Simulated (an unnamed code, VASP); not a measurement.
# Ba2CeSnO6 in two plane-wave programs, part 2 of 2

Aim: how closely do two programs agree when they are given the same cell, functional and k mesh? The cell is taken from a series of runs on this material, whose earlier steps may have relaxed, scaled, displaced or heated it; both programs get it as it stands.

VASP 6.6.1 and the unnamed code.

So far: The structure; VASP: single point, HSE06.

## 3. The unnamed code: single point, HSE06

Level of this step: the unnamed code beside VASP: Kohn-Sham DFT, plane waves, HSE06 (unnamed code).

The unnamed code runs on its PAW soft_1 files.

The same cell, functional and mesh now go to the unnamed code, which takes its cutoff from its data sets.

The input, input.yaml:

```yaml
crystal:
  lattice:
    - [0.0, 4.32948904, 4.5026686016]
    - [4.32948904, 0.0, 4.5026686016]
    - [4.32948904, 4.32948904, 0.0]
  atoms:
    - { symbol: Ba, position: [0.25, 0.25, 0.25] }
    - { symbol: Ba, position: [0.75, 0.75, 0.75] }
    - { symbol: Ce, position: [0.0, 0.0, 0.0] }
    - { symbol: Sn, position: [0.5, 0.5, 0.5] }
    - { symbol: O, position: [0.742593134, 0.257406866, 0.257406866] }
    - { symbol: O, position: [0.257406866, 0.742593134, 0.742593134] }
    - { symbol: O, position: [0.257406866, 0.742593134, 0.257406866] }
    - { symbol: O, position: [0.742593134, 0.257406866, 0.742593134] }
    - { symbol: O, position: [0.2588062678, 0.2588062678, 0.7411937322] }
    - { symbol: O, position: [0.7411937322, 0.7411937322, 0.2588062678] }
kpoints:
  mp_grid: { grid: [4, 4, 4] }
  band_path:
    path:
      - [0.0, 0.0, 0.0]
      - [0.5, 0.0, 0.5]
      - [0.625, 0.25, 0.625]
      - [0.375, 0.375, 0.75]
      - [0.5, 0.5, 0.5]
      - [0.5, 0.25, 0.75]
    npoints: 1
hamiltonian:
  xc: hse06
  pseudopotentials: { kind: paw, paw: { folder: soft_1 } }
scf:
  occupations: { method: fixed }
  n_extra_bands: 7
output:
  eigenvalues: true
```

Command:

```console
$ dft run input.yaml --threads 2 --pin off --max-ram 92160MiB --backend cuda --events-out ev --progress --plain --runs-dir out --devices 1 --max-vram 13GiB
```

Numbers of over 12 decimals in the logs are rounded to 6 here.

What it wrote:

```text
scf.n_extra_bands = 7 over 41 filled bands (N_el = 82.0): the run solves 48 bands
GPUs: using 1 of 1 available (devices: 1).
Engine: dft, x86_64-unknown-linux-gnu
Pseudopotentials: kind: paw
Pseudopotential: Ba, paw, valence charge 10, recommended cutoff 420 eV (normal), soft_1/Ba.paw
Pseudopotential: Ce, paw, valence charge 12, recommended cutoff 420 eV (normal), soft_1/Ce.paw
Pseudopotential: Sn, paw, valence charge 14, recommended cutoff 420 eV (normal), soft_1/Sn.paw
Pseudopotential: O, paw, valence charge 6, recommended cutoff 420 eV (normal), soft_1/O.paw
Functional definition: HSE06
  parameter a = 0.25
  parameter omega = 0.11/bohr
  exchange = pbe_x - a*pbe_x_sr(omega) + a*exact_x_sr(omega)
  correlation = pbe_c
davidson cushion auto → on  (no smearing: the cushion is to keep the highest requested band from converging to the state above it; pin scf.eigensolver.cushion to override)
device memory: the entry about to start is reckoned to put 2.4 GiB on a device that reports 66.3 GiB free (of which the cap on the GPU budget leaves the run 13.0 GiB)
GPU FFT provider: cuFFT
GPU libraries: cuBLAS 13.8.2, cuFFT 12.4.0, cuSOLVER 12.3.4
Crystal: 10 atoms, lattice volume = 168.800 Å³
Basis set: ecut = 420 eV, 3303 PW (Γ)
Bands: 48, of which v1, the nominal top of the filled ones, is band 41 counted from 1 (40 counted from 0)
Symmetry: 16 space group operations
Space group: I4/mmm (ITA 139), of the structure as read, at distance tolerance 5.5e-5 Å
k-points: 13 of 64
Non-local potential: Ba, projectors of the file, l = 0: 3, l = 1: 2, l = 2: 2, l = 3: 2
Non-local potential: Ce, projectors of the file, l = 0: 3, l = 1: 2, l = 2: 2, l = 3: 3
Non-local potential: Sn, projectors of the file, l = 0: 2, l = 1: 2, l = 2: 2, l = 3: 1
Non-local potential: O, projectors of the file, l = 0: 2, l = 1: 2, l = 2: 1
PAW form: soft (Blöchl's): semilocal exchange-correlation on the pseudo side does not see the compensation charge
PAW frozen core: Ba, regenerated for the run's functional, and the local potential with it (the file was generated under x = pbe(κ = 0.804, μ = 0.219515), c = pbe(β = 0.066725))
PAW frozen core: Ce, regenerated for the run's functional, and the local potential with it (the file was generated under x = pbe(κ = 0.804, μ = 0.219515), c = pbe(β = 0.066725))
PAW frozen core: Sn, regenerated for the run's functional, and the local potential with it (the file was generated under x = pbe(κ = 0.804, μ = 0.219515), c = pbe(β = 0.066725))
PAW frozen core: O, regenerated for the run's functional, and the local potential with it (the file was generated under x = pbe(κ = 0.804, μ = 0.219515), c = pbe(β = 0.066725))
PAW one-centre angular grid: Ba, 194 points (default); XC on 64 Gauss nodes
PAW one-centre angular grid: Ce, 590 points (default); XC on 64 Gauss nodes
PAW one-centre angular grid: Sn, 590 points (default); XC on 64 Gauss nodes
PAW one-centre angular grid: O, 110 points (default); XC on 96 Gauss nodes
Initial density: superposition of atomic densities (chi_scale 0.1, normalization cell, long waves kept (reshape's long-wave potential 0.01 eV rms))
Initial wavefunctions: pseudopotential atomic-orbital guess
GPU buffer pool allocated for 91125 grid points (all kernels)
GPU transforms: local potential and band sums: pruned to the plane-wave sphere, on 45×45×45
Functional: x = pbe(κ = 0.804, μ = 0.219515), c = pbe(β = 0.066725), warm-up for x = pbe(κ = 0.804, μ = 0.219515) + 0.25 (exact − pbe) at short range (hse, ω = 0.207870 Å⁻¹), c = pbe(β = 0.066725); HSE06 as pw.x's `hse` composes it (authors' and Libxc's form: `xc: wpbeh`)
SCF iter   1: F=—  HF=-27919.615893 eV  |F-HF|=—  |Δ(HF+E_count)|=         —  Δρ=1.29e-1  dr2=5.60e1  ethr=1.00e-1  ⟨swp⟩=3.8  Hψ=1866  notcnv=0
preconditioner: auto → none  [insulator: Δε(μ)=0.161 eV  Ē_g=9.802 eV  n_scr=50 (ndim 8)  ℏωp=24.9 eV  f_vac=0.000]
SCF iter   2: F=—  HF=-27948.133433 eV  |F-HF|=—  |Δ(HF+E_count)|=    2.85e1  Δρ=1.66e-1  dr2=8.19e1  ethr=6.83e-2  ⟨swp⟩=6.8  Hψ=1971  notcnv=0  defer=24
SCF iter   3: F=—  HF=-27924.564732 eV  |F-HF|=—  |Δ(HF+E_count)|=    2.36e1  Δρ=9.68e-2  dr2=2.73e1  ethr=6.83e-2  ⟨swp⟩=3.6  Hψ=1467  notcnv=0  defer=1
iter 4 solved again at ethr=2.25e-4 eV; its pass at ethr=3.33e-2 eV (dr2=1.84e-1 eV) is discarded
SCF iter   4: F=—  HF=-27916.024772 eV  |F-HF|=—  |Δ(HF+E_count)|=    8.54e0  Δρ=1.27e-2  dr2=1.70e-1  ethr=2.25e-4  ⟨swp⟩=7.3  Hψ=3893  notcnv=0  defer=7
SCF iter   5: F=—  HF=-27917.268295 eV  |F-HF|=—  |Δ(HF+E_count)|=    1.24e0  Δρ=1.03e-1  dr2=2.71e1  ethr=2.08e-4  ⟨swp⟩=5.5  Hψ=2273  notcnv=0  recentre
SCF iter   6: F=—  HF=-27916.079215 eV  |F-HF|=—  |Δ(HF+E_count)|=    1.19e0  Δρ=1.05e-2  dr2=3.34e-1  ethr=2.08e-4  ⟨swp⟩=5.0  Hψ=2112  notcnv=0
SCF iter   7: F=—  HF=-27916.468047 eV  |F-HF|=—  |Δ(HF+E_count)|=   3.89e-1  Δρ=3.03e-2  dr2=2.28e0  ethr=2.08e-4  ⟨swp⟩=5.7  Hψ=2081  notcnv=0  recentre
SCF iter   8: F=—  HF=-27916.269997 eV  |F-HF|=—  |Δ(HF+E_count)|=   1.98e-1  Δρ=2.35e-2  dr2=1.39e0  ethr=2.08e-4  ⟨swp⟩=4.3  Hψ=1574  notcnv=0  defer=56
SCF iter   9: F=—  HF=-27916.084481 eV  |F-HF|=—  |Δ(HF+E_count)|=   1.86e-1  Δρ=1.18e-2  dr2=3.43e-1  ethr=2.08e-4  ⟨swp⟩=5.0  Hψ=1675  notcnv=0
[...]
SCF 1 stopped early in 12 iterations: F = -27916.035585 eV  dr2 = 1.15e-4
  greatest PAW one-centre occupation: 0.995 electrons in one spin orbital (limit 2), on the Sn atom at site 3 (counted from 0), in its partial waves of l = 2
device memory: the entry about to start is reckoned to put 3.0 GiB (of the 3.1 GiB reckoned in all, the device holds 0.1 GiB already) on a device that reports 65.6 GiB free (of which the cap on the GPU budget leaves the run 13.0 GiB)
GPU FFT provider: cuFFT
GPU libraries: cuBLAS 13.8.2, cuFFT 12.4.0, cuSOLVER 12.3.4
Initial density: handed on by an earlier stage of this run
Initial wavefunctions: those handed on with the density
GPU buffer pool allocated for 91125 grid points (all kernels)
GPU transforms: local potential and band sums: pruned to the plane-wave sphere, on 45×45×45
Functional: x = pbe(κ = 0.804, μ = 0.219515) + 0.25 (exact − pbe) at short range (hse, ω = 0.207870 Å⁻¹), c = pbe(β = 0.066725); HSE06 as pw.x's `hse` composes it (authors' and Libxc's form: `xc: wpbeh`)
Exchange kernel: α = 0.2500, screened, ω = 0.2079 Å⁻¹, Wigner–Seitz truncation, v(0) = 1046.7505 eV·Å³, q-mesh 4×4×4, nearest image of the exchange supercell L = 24.49 Å, pair-density grid 25×25×25, without the augmentation charges, whose exchange is taken in its separable form by FFT convolution over the k-point mesh (sized by the pseudopotential files, 36×36×36 at the most), smooth part of the exact exchange by density-matrix convolution in up to 6.46 GiB of GPU memory as planned if the GPU has room (build and FFT work areas not counted)
Frozen-core exchange: fock
[...]
preconditioner: auto → none  [insulator: Δε(μ)=5.683 eV  Ē_g=15.290 eV  n_scr=50 (ndim 8)  ℏωp=24.9 eV  f_vac=0.002]
[...]
SCF iter   6: F=—  HF=-27931.602582 eV  |F-HF|=—  |Δ(HF+E_count)|=   5.56e-3  Δρ=2.24e-3  dr2=1.51e-2  ethr=1.40e-6  ⟨swp⟩=6.1  Hψ=2422  notcnv=0
SCF iter   7: F=—  HF=-27931.601681 eV  |F-HF|=—  |Δ(HF+E_count)|=   9.01e-4  Δρ=1.79e-3  dr2=1.04e-2  ethr=1.40e-6  ⟨swp⟩=3.7  Hψ=1479  notcnv=0
SCF iter   8: F=—  HF=-27931.600525 eV  |F-HF|=—  |Δ(HF+E_count)|=   1.16e-3  Δρ=9.79e-4  dr2=2.97e-3  ethr=1.40e-6  ⟨swp⟩=4.3  Hψ=1644  notcnv=0
SCF iter   9: F=—  HF=-27931.602908 eV  |F-HF|=—  |Δ(HF+E_count)|=   2.38e-3  Δρ=9.04e-4  dr2=2.63e-3  ethr=1.40e-6  ⟨swp⟩=4.0  Hψ=1675  notcnv=0
SCF iter  10: F=-27931.602412 eV  HF=-27931.602437 eV  |F-HF|=2.48e-5  |Δ(HF+E_count)|=   4.71e-4  Δρ=1.01e-4  dr2=5.41e-5  ethr=1.40e-6  ⟨swp⟩=4.2  Hψ=1684  notcnv=0
SCF 2 stopped early in 10 iterations: F = -27931.602412 eV  dr2 = 5.41e-5
  greatest PAW one-centre occupation: 0.996 electrons in one spin orbital (limit 2), on the Sn atom at site 3 (counted from 0), in its partial waves of l = 2
hybrid outer 1: dexx = +8.193e-2 eV, tail = 3.12e-4 eV
GPU FFT provider: cuFFT
GPU libraries: cuBLAS 13.8.2, cuFFT 12.4.0, cuSOLVER 12.3.4
GPU buffer pool allocated for 91125 grid points (all kernels)
GPU transforms: local potential and band sums: pruned to the plane-wave sphere, on 45×45×45
Exchange kernel: α = 0.2500, screened, ω = 0.2079 Å⁻¹, Wigner–Seitz truncation, v(0) = 1046.7505 eV·Å³, q-mesh 4×4×4, nearest image of the exchange supercell L = 24.49 Å, pair-density grid 25×25×25, without the augmentation charges, whose exchange is taken in its separable form by FFT convolution over the k-point mesh (sized by the pseudopotential files, 36×36×36 at the most), smooth part of the exact exchange by density-matrix convolution in up to 6.46 GiB of GPU memory as planned if the GPU has room (build and FFT work areas not counted)
Frozen-core exchange: fock
SCF iter   1: F=—  HF=-27931.601151 eV  |F-HF|=—  |Δ(HF+E_count)|=         —  Δρ=1.27e-4  dr2=4.05e-5  ethr=1.90e-6  ⟨swp⟩=3.0  Hψ=1441  notcnv=0
preconditioner: auto → none  [insulator: Δε(μ)=3.852 eV  Ē_g=13.523 eV  n_scr=50 (ndim 8)  ℏωp=24.9 eV  f_vac=0.004]
iter 2 solved again at ethr=1.28e-9 eV; its pass at ethr=3.77e-8 eV (dr2=1.05e-6 eV) is discarded
SCF iter   2: F=—  HF=-27931.601152 eV  |F-HF|=—  |Δ(HF+E_count)|=   1.06e-6  Δρ=3.40e-5  dr2=3.23e-6  ethr=1.28e-9  ⟨swp⟩=3.7  Hψ=3570  notcnv=0
SCF iter   3: F=—  HF=-27931.601162 eV  |F-HF|=—  |Δ(HF+E_count)|=   9.91e-6  Δρ=1.83e-5  dr2=4.71e-7  ethr=1.27e-9  ⟨swp⟩=4.8  Hψ=2172  notcnv=0
SCF iter   4: F=-27931.601162 eV  HF=-27931.601162 eV  |F-HF|=2.63e-8  |Δ(HF+E_count)|=   1.74e-7  Δρ=4.76e-6  dr2=5.62e-8  ethr=5.28e-10  ⟨swp⟩=4.7  Hψ=1968  notcnv=0
SCF 3 converged in 4 iterations: F = -27931.601162 eV  dr2 = 5.62e-8
hybrid outer 2: dexx = +1.121e-5 eV, tail = 3.00e-7 eV, Δε = 5.79e-3 eV (about 2.15e-4 eV left of the loop's levels)
device memory: the entry about to start is reckoned to put 1.3 GiB on a device that reports 56.4 GiB free (of which the cap on the GPU budget leaves the run 13.0 GiB)
NSCF: frozen V_eff on 6 k-points
hybrid SCF converged: 2 outer / 14 inner (+12 warm-up), last move |dexx| = 1.12e-5 eV, tail = 3.00e-7 eV
Stability not checked: this state was not tested for a lower state beside it, because the functional holds exact exchange (a hybrid, or Hartree-Fock), whose exchange loop this test does not read (fock_operator; see scf.lower_state_search)
Free energy (F): -27931.601162 eV
Frozen-core exchange: fock
Harris-Foulkes:  -27931.601162 eV  (|F-HF|=2.63e-8)
Internal energy: -27931.601162 eV  (E = F + TS)
E sigma→0 (E₀):  -27931.601162 eV
Fermi energy:    7.429426 eV
--- Per-component energies (eV) ---
  E_band       = -285.485496
  E_kinetic    = 1740.546690
  E_local      = -4285.080742  (includes V_loc(G=0)·N_el)
  E_nonlocal   = 719.181921
  E_hartree    = 1746.103830
  E_xc         = -884.980137
  E_vxc        = -849.534775  (∫ρ·V_xc dr)
  E_exx        = -215.040821  (= α·E_x^exact, valence–valence)
  E_paw        = -21325.295975  (= ΣΔE_a)
  E_vpaw       = -672.727922  (= ΣTr[D̂ρ^β])
  E_aug_tail   = 0.004808  (compensation charges beyond the density's cutoff)
  E_ewald      = -5426.701263
  E_core_change = -0.339473  (= ΣΔE_core)
  E_smearing   = -0.000000  (= −TS)
  E_closure    = 0.000000  (closes the sum)
  Σ components = -27931.601162   (vs F -27931.601162, Δ=0.00e0)
--- Band table (eV; the first three rows and the last of 13) ---
  k-point 0: bands = [... 37 lower, 6.7396, 7.4034, 7.4294, 7.4294, 11.3195, 11.4992, 11.4992, 11.5305, ... 3 higher]
  k-point 1: bands = [... 37 lower, 6.7575, 7.1973, 7.2161, 7.2719, 11.3188, 11.4286, 11.4899, 11.4966, ... 3 higher]
  k-point 2: bands = [... 37 lower, 6.8993, 6.9185, 7.1392, 7.1860, 11.2750, 11.3163, 11.4734, 11.4744, ... 3 higher]
  k-point 12: bands = [... 37 lower, 6.5838, 6.8748, 6.8748, 7.3731, 11.3223, 11.4322, 11.4322, 11.4780, ... 3 higher]
```

It took 65 s on 1 × NVIDIA H100 80GB HBM3 (shared by up to 6 runs) with 2 threads of AMD EPYC 7R13 (Zen 3), shared host; peak memory 1.5 GiB.

The column dr2 measures how far the density is from self-consistency, as an energy; F and HF (Harris–Foulkes) agree once it is small.

## 4. Differences

Known differences besides the potentials themselves: exact exchange at q = 0 is treated differently, which shows on coarse meshes; VASP keeps PBE cores, the unnamed code makes them for the functional; fixed occupations in the unnamed code, narrow Gaussian smearing in VASP; the cutoff is 420 eV in the unnamed code and 520 eV in VASP; VASP takes a coarser grid for exact exchange (PRECFOCK = Fast). Total energies have different zeros and are not compared.

The two programs side by side:

```tsv
quantity	unnamed code	VASP	difference
gap on the k mesh (eV)	3.846	3.794	+0.052
```

A gap on the mesh is an upper bound, since the band edges may lie between its points.

## 5. Outcome

* difference in gap on the k mesh (single point, HSE06): 0.052 eV

**Reading.** The difference in gap on the k mesh is 0.052 eV (single point, HSE06), within the 0.08 eV picked in this series as the mark of a large difference. How closely two codes agree says nothing of how well the functional describes the real material.

[Lines on the potential files, build, host, timing and source positions are cut from VASP's logs without a mark.]

[Logs are printed without paths, hosts, clocks, repeated set-up lines and the standing remarks that a program may print on its own settings, such as how far it seeks lower states.]

[Hosts, paths, dates, database ids (printed as entryN), source tags and the programs' standing remarks are cut or masked in the printed files.]

[VASP runs that did not converge can be left out without a line of their own.]
